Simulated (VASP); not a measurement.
# ZnAg (Pm-3m) in VASP: electric field gradients with LDA

Aim: the electric field gradients of ZnAg with LDA.

All numbers are computed with VASP 6.6.1; they aren't measurements. Logs are shortened: lines on timing, memory, paths and dates and some standing lists are left out, and cuts for length are marked.

## Step 1: The crystal as given

Symmetry: Pm-3m, No. 221, cubic system. The conventional cell has a = 3.156 Å, b = 3.156 Å, c = 3.156 Å, α = 90.00°, β = 90.00°, γ = 90.00°. Around Zn (site symmetry m-3m) lie 8 Ag at 2.73 Å. Ag (site symmetry m-3m) is surrounded by 8 Zn at 2.73 Å.

## Step 2: Electric field gradients, LDA

Contents of INCAR:

```
SYSTEM = ZnAg
  ALGO = Normal
  EDIFF = 1E-8
  ENCUT = 520
  ISIF = 2
  ISMEAR = -1
  LASPH = .True.
  LCHARG = .False.
  LEFG = .True.
  LREAL = .False.
  LWAVE = .False.
  NBANDS = 18
  NELM = 100
  PREC = Accurate
  SIGMA = 0.03
```

Contents of KPOINTS:

```
k-points
0
Gamma
  10 10 10
  0 0 0
```

Contents of POSCAR:

```
ZnAg
1.0
    3.1560000000      0.0000000000      0.0000000000
    0.0000000000      3.1560000000      0.0000000000
    0.0000000000      0.0000000000      3.1560000000
Zn Ag
1 1
Direct
    0.5000000000      0.5000000000      0.5000000000
    0.0000000000      0.0000000000      0.0000000000
```

Potentials or basis: VASP PAW LDA potentials, release 64 (Zn, Ag).

Command:

```sh
$ cat potpaw_LDA.64/Zn/POTCAR potpaw_LDA.64/Ag/POTCAR > POTCAR
$ mpirun -np 1 vasp_std > vasp.out
```

OUTCAR:

```text
SYSTEM = ZnAg
   EDIFF = 1E-8
   ENCUT = 520
   ISIF = 2
   ISMEAR = -1
   LASPH = .True.
   LREAL = .False.
   NELM = 100
   PREC = Accurate

 ion  position               nearest neighbor table
   1  0.500  0.500  0.500-   2 2.73   2 2.73   2 2.73   2 2.73   2 2.73   2 2.73   2 2.73   2 2.73

   2  0.000  0.000  0.000-   1 2.73   1 2.73   1 2.73   1 2.73   1 2.73   1 2.73   1 2.73   1 2.73

  LATTYP: Found a simple cubic cell.
 ALAT       =     3.1560000000

  Lattice vectors:

 A1 = (   3.1560000000,   0.0000000000,   0.0000000000)
 A2 = (   0.0000000000,   3.1560000000,   0.0000000000)
 A3 = (   0.0000000000,   0.0000000000,   3.1560000000)

Analysis of symmetry for initial positions (statically):
=====================================================================
 Subroutine PRICEL returns:
 Original cell was already a primitive cell.

 Routine SETGRP: Setting up the symmetry group for a
 simple cubic supercell.

 Subroutine GETGRP returns: Found 48 space group operations
 (whereof 48 operations were pure point group operations)
 out of a pool of 48 trial point group operations.

The static configuration has the point symmetry O_h .

Analysis of symmetry for dynamics (positions and initial velocities):
=====================================================================
 Subroutine PRICEL returns:
 Original cell was already a primitive cell.

 Routine SETGRP: Setting up the symmetry group for a
 simple cubic supercell.

 Subroutine GETGRP returns: Found 48 space group operations
 (whereof 48 operations were pure point group operations)
 out of a pool of 48 trial point group operations.

The dynamic configuration has the point symmetry O_h .

 Subroutine INISYM returns: Found 48 space group operations
 (whereof 48 operations are pure point group operations),
 and found     1 'primitive' translations

----------------------------------------------------------------------------------------

                                     Primitive cell

  volume of cell :      31.4348

  direct lattice vectors                    reciprocal lattice vectors
     3.156000000  0.000000000  0.000000000     0.316856781  0.000000000  0.000000000
     0.000000000  3.156000000  0.000000000     0.000000000  0.316856781  0.000000000
     0.000000000  0.000000000  3.156000000     0.000000000  0.000000000  0.316856781

  length of vectors
     3.156000000  3.156000000  3.156000000     0.316856781  0.316856781  0.316856781

  position of ions in fractional coordinates (direct lattice)
     0.500000000  0.500000000  0.500000000
     0.000000000  0.000000000  0.000000000

  ion indices of the primitive-cell ions
   primitive index   ion index
                 1           1
                 2           2

----------------------------------------------------------------------------------------

 KPOINTS: k-points

Automatic generation of k-mesh.
 Grid dimensions read from file:
 generate k-points for:   10   10   10

 Generating k-lattice:

  Cartesian coordinates                     Fractional coordinates (reciprocal lattice)
     0.031685678  0.000000000  0.000000000     0.100000000  0.000000000  0.000000000
     0.000000000  0.031685678  0.000000000     0.000000000  0.100000000  0.000000000
     0.000000000  0.000000000  0.031685678     0.000000000  0.000000000  0.100000000

  Length of vectors
     0.031685678  0.031685678  0.031685678

  Shift w.r.t. Gamma in fractional coordinates (k-lattice)
     0.000000000  0.000000000  0.000000000

 Subroutine IBZKPT returns following result:
 ===========================================

 Found     56 irreducible k-points:

 Following reciprocal coordinates:
            Coordinates               Weight
  0.000000  0.000000  0.000000      1.000000
  0.100000  0.000000  0.000000      6.000000
  0.200000  0.000000  0.000000      6.000000
  0.300000  0.000000  0.000000      6.000000
  0.400000  0.000000  0.000000      6.000000
  0.500000  0.000000  0.000000      3.000000
[... 16 lines left out ...]
  0.200000  0.100000  0.100000     24.000000
  0.300000  0.100000  0.100000     24.000000
 [... further k-points ...]
   k-points           NKPTS =     56   k-points in BZ     NKDIM =     56   number of bands    NBANDS=     18
   number of dos      NEDOS =    301   number of ions     NIONS =      2
   total plane-waves  NPLWV =  13824
   dimension x,y,z NGX =    24 NGY =   24 NGZ =   24
   dimension x,y,z NGXF=    48 NGYF=   48 NGZF=   48
   ions per type =               1   1
   NGX,Y,Z   is equivalent  to a cutoff of  12.64, 12.64, 12.64 a.u.
   NGXF,Y,Z  is equivalent  to a cutoff of  25.28, 25.28, 25.28 a.u.
 SYSTEM =  ZnAg
   PREC   = accura    normal or accurate (medium, high low for compatibility)
   ISTART =      0    job   : 0-new  1-cont  2-samecut
   ICHARG =      2    charge: 1-file 2-atom 10-const
   ISPIN  =      1    spin polarized calculation?
   LNONCOLLINEAR =      F non collinear calculations
   LSORBIT =      F    spin-orbit coupling
   LASPH  =      T    aspherical Exc in radial PAW
   ENCUT  =  520.0 eV  38.22 Ry    6.18 a.u.   5.87  5.87  5.87*2*pi/ulx,y,z
   NELM   =    100;   NELMIN=  2; NELMDL= -5     # of ELM steps
   EDIFF  = 0.1E-07   stopping-criterion for ELM
   LREAL  =      F    real-space projection
   EDIFFG = 0.1E-06   stopping-criterion for IOM
   NSW    =      0    number of steps for IOM
   IBRION =     -1    ionic relax: 0-MD 1-quasi-New 2-CG
   NFREE  =      0    steps in history (QN), initial steepest desc. (CG)
   ISIF   =      2    stress and relaxation
   ISYM   =      2    0-nonsym 1-usesym 2-fastsym
   POTIM  = 0.5000    time-step for ionic-motion
   TEBEG  =    0.0;   TEEND  =   0.0 temperature during run
   PSTRESS=    0.0 pullay stress
   NELECT =      23.0000    total number of electrons
   NUPDOWN=      -1.0000    fix difference up-down
   EMIN   =  10.00;   EMAX   =-10.00  energy-range for DOS
   EFERMI =   0.00;   METHOD = LEGACY
   ISMEAR =    -1;   SIGMA  =   0.03  broadening in eV -4-tet -1-fermi 0-gaus
   EFERMI_NEDOS =   21; number of points for ismear=-14 and -15
   IALGO  =     38    algorithm
   IMIX   =      4    mixing-type and parameters
     AMIX     =   0.40;   BMIX     =  1.00
     AMIX_MAG =   1.60;   BMIX_MAG =  1.00
  volume/ion in A,a.u.               =      15.72       106.07
  Fermi-wavevector in a.u.,A,eV,Ry     =   1.475187  2.787699 29.608687  2.176177
  Thomas-Fermi vector in A             =   2.589867
   LORBIT       =      0    0 simple, 1 ext, 2 COOP (PROOUT), +10 PAW based schemes
   GGA     = CA    functional components
   LHFCALC =     F    Hartree Fock is set to
   AEXX    =    0.0000 exact exchange contribution
   IVDW    =     0    specifies the selected vdW correction
   LEPSILON=     F    determine dielectric tensor
   LRPA    =     F    only Hartree local field effects (RPA)
 non-spin polarized calculation
  energy-cutoff  :      520.00
  volume of cell :       31.43
 maximum number of plane-waves:       870
 NGX is ok and might be reduce to    24
   NGX = 11   NGY = 11   NGZ = 11

 number of electron      23.0000018 magnetization

 Free energy of the ion-electron system (eV)
  ---------------------------------------------------
  ext. energy  EPLUGINS =         0.00000000
  ---------------------------------------------------
  free energy    TOTEN  =        -5.72779094 eV

  energy without entropy =       -5.72526231  energy(sigma->0) =       -5.72652663

 E-fermi :   6.1580     XC(G=0): -12.4185

 val. band max:        6.1183431128   @ k =   0.4000   0.3000   0.2000
 cond. band min:       6.2262494247   @ k =   0.5000   0.4000   0.3000
 fundamental gap:      0.1079063119
 Fermi energy:         6.1580031307

 k-point     1 :       0.0000    0.0000    0.0000
  band No.  band energies     occupation
      1      -3.3672      2.00000
      2      -1.8572      2.00000
      3      -1.8572      2.00000
      4      -1.2846      2.00000
      5      -1.2846      2.00000
      6      -1.2846      2.00000
[... 10 lines left out ...]
     17      17.3090      0.00000
     18      25.3981      0.00000

 k-point     2 :       0.1000    0.0000    0.0000
  band No.  band energies     occupation
      1      -3.2026      2.00000
      2      -1.8275      2.00000
      3      -1.8138      2.00000
      4      -1.2877      2.00000
      5      -1.2877      2.00000
      6      -1.2723      2.00000
[... 10 lines left out ...]
     17      18.4862      0.00000
     18      24.6886      0.00000

 k-point     3 :       0.2000    0.0000    0.0000
  band No.  band energies     occupation
      1      -2.7252      2.00000
      2      -1.7466      2.00000
      3      -1.6952      2.00000
      4      -1.2948      2.00000
      5      -1.2948      2.00000
      6      -1.2395      2.00000
[... 10 lines left out ...]
     17      21.3310      0.00000
     18      23.3949      0.00000

 k-point     4 :       0.3000    0.0000    0.0000
  band No.  band energies     occupation
      1      -2.0286      2.00000
      2      -1.6393      2.00000
      3      -1.4935      2.00000
      4      -1.3017      2.00000
      5      -1.3017      2.00000
      6      -1.1979      2.00000
[... 10 lines left out ...]
     17      21.1941      0.00000
     18      21.1941      0.00000

 k-point     5 :       0.4000    0.0000    0.0000
  band No.  band energies     occupation
      1      -1.6111      2.00000
      2      -1.5451      2.00000
      3      -1.3055      2.00000
      4      -1.3055      2.00000
      5      -1.1633      2.00000
      6      -0.8889      2.00000
[... 10 lines left out ...]
     17      19.0678      0.00000
     18      19.0678      0.00000

 k-point     6 :       0.5000    0.0000    0.0000
  band No.  band energies     occupation
      1      -1.5400      2.00000
      2      -1.5069      2.00000
      3      -1.3065      2.00000
      4      -1.3065      2.00000
      5      -1.1499      2.00000
      6      -0.3599      2.00000
[... 307 lines left out ...]
 k-point    21 :       0.5000    0.5000    0.0000
  band No.  band energies     occupation
      1      -1.9143      2.00000
      2      -1.8896      2.00000
      3      -1.5659      2.00000
      4      -1.5659      2.00000
      5      -0.9887      2.00000
      6      -0.1787      2.00000
[... 10 lines left out ...]
     17      19.3326      0.00000
     18      21.6733      0.00000

 k-point    22 :       0.1000    0.1000    0.1000
  band No.  band energies     occupation
      1      -2.8856      2.00000
      2      -1.7526      2.00000
      3      -1.7526      2.00000
      4      -1.3138      2.00000
      5      -1.3138      2.00000
      6      -1.2246      2.00000
[... 10 lines left out ...]
     17      18.6143      0.00000
     18      23.1553      0.00000

 k-point    23 :       0.2000    0.1000    0.1000
  band No.  band energies     occupation
      1      -2.4425      2.00000
      2      -1.6862      2.00000
      3      -1.6393      2.00000
      4      -1.3332      2.00000
      5      -1.3254      2.00000
      6      -1.1987      2.00000
[... 10 lines left out ...]
     17      21.1538      0.00000
     18      21.2812      0.00000

 k-point    24 :       0.3000    0.1000    0.1000
  band No.  band energies     occupation
      1      -1.8731      2.00000
      2      -1.5989      2.00000
      3      -1.4914      2.00000
      4      -1.3392      2.00000
      5      -1.2767      2.00000
      6      -1.1356      2.00000
[... 10 lines left out ...]
     17      19.1306      0.00000
     18      19.9565      0.00000

 [... further k-points ...]
[... 5 lines left out ...]
  --------------------------------------------------------------------------------------
  -------------------------------------------------------------------------------------
  Total       -1.5309514     -1.5309514     -1.5309514     -0.0000000      0.0000000     -0.0000000
  in kB      -78.0298920    -78.0298920    -78.0298920     -0.0000000      0.0000000     -0.0000000
  external PRESSURE =     -78.0298920 kB  Pullay stress =       0.0000000 kB

 VOLUME and BASIS-vectors are now :
 -----------------------------------------------------------------------------
  energy-cutoff  :      520.00
  volume of cell :       31.43
      direct lattice vectors                 reciprocal lattice vectors
     3.156000000  0.000000000  0.000000000     0.316856781  0.000000000  0.000000000
     0.000000000  3.156000000  0.000000000     0.000000000  0.316856781  0.000000000
     0.000000000  0.000000000  3.156000000     0.000000000  0.000000000  0.316856781

 POSITION                                       TOTAL-FORCE (eV/Angst)
 -----------------------------------------------------------------------------------
      1.57800      1.57800      1.57800         0.000000      0.000000      0.000000
      0.00000      0.00000      0.00000         0.000000      0.000000      0.000000
 -----------------------------------------------------------------------------------
    total drift:                                0.000000      0.000000     -0.000000

  FREE ENERGIE OF THE ION-ELECTRON SYSTEM (eV)
  ---------------------------------------------------
  free  energy   TOTEN  =        -5.7277909422 eV

  energy  without entropy=       -5.7252623084  energy(sigma->0) =       -5.72652663

 Electric field gradients (V/A^2)
---------------------------------------------------------------------
 ion       V_xx      V_yy      V_zz      V_xy      V_xz      V_yz
---------------------------------------------------------------------
   1       0.000    -0.000    -0.000     0.000     0.000    -0.000
   2      -0.000    -0.000     0.000     0.000    -0.000    -0.000
---------------------------------------------------------------------

 Electric field gradients after diagonalization (V/A^2)
 (convention: |V_zz| > |V_xx| > |V_yy|)
----------------------------------------------------------------------
 ion       V_xx      V_yy      V_zz     asymmetry (V_yy - V_xx)/ V_zz
----------------------------------------------------------------------
   1       0.000    -0.000    -0.000       0.257
   2      -0.000     0.000    -0.000      -1.054
----------------------------------------------------------------------

           NMR quadrupolar parameters

 Cq : quadrupolar parameter    Cq=e*Q*V_zz/h
 eta: asymmetry parameters     (V_yy - V_xx)/ V_zz
 Q  : nuclear electric quadrupole moment in mb (millibarn)
----------------------------------------------------------------------
 ion       Cq(MHz)       eta       Q (mb)
----------------------------------------------------------------------
   1      -0.000       0.257       1.000
   2      -0.000      -1.054       1.000
----------------------------------------------------------------------
```

Run time: 10 s. Hardware: 1 thread of Intel Xeon Platinum 8488C (Sapphire Rapids), shared host; peak memory 0.15 GiB.

Results:

| Quantity | Value |
| --- | --- |
| Free energy | -5.7278 eV |
| Pressure | -7.8 GPa |
| Band gap on the k mesh | none (metal or under the smearing width) |

Levels at points of the mesh, in eV from the Fermi level:
```
           k point  band 10  band 11  band 12  band 13  band 14  band 15
(0.00, 0.00, 0.00)    -4.37    -4.37     5.23     5.23     5.23    10.08
(0.50, 0.00, 0.00)    -5.17    -4.50    -2.67    10.36    10.36    10.98
(0.50, 0.50, 0.00)    -4.00    -1.65    -1.65     1.32     2.13    10.61
(0.50, 0.50, 0.50)    -3.97     1.50     4.05     4.05     4.05     4.70
```

Electric field gradients, principal values (V/Å²):
```csv
atom,Vxx,Vyy,Vzz
1 Zn,0.000,0.000,0.000
2 Ag,0.000,0.000,0.000
```
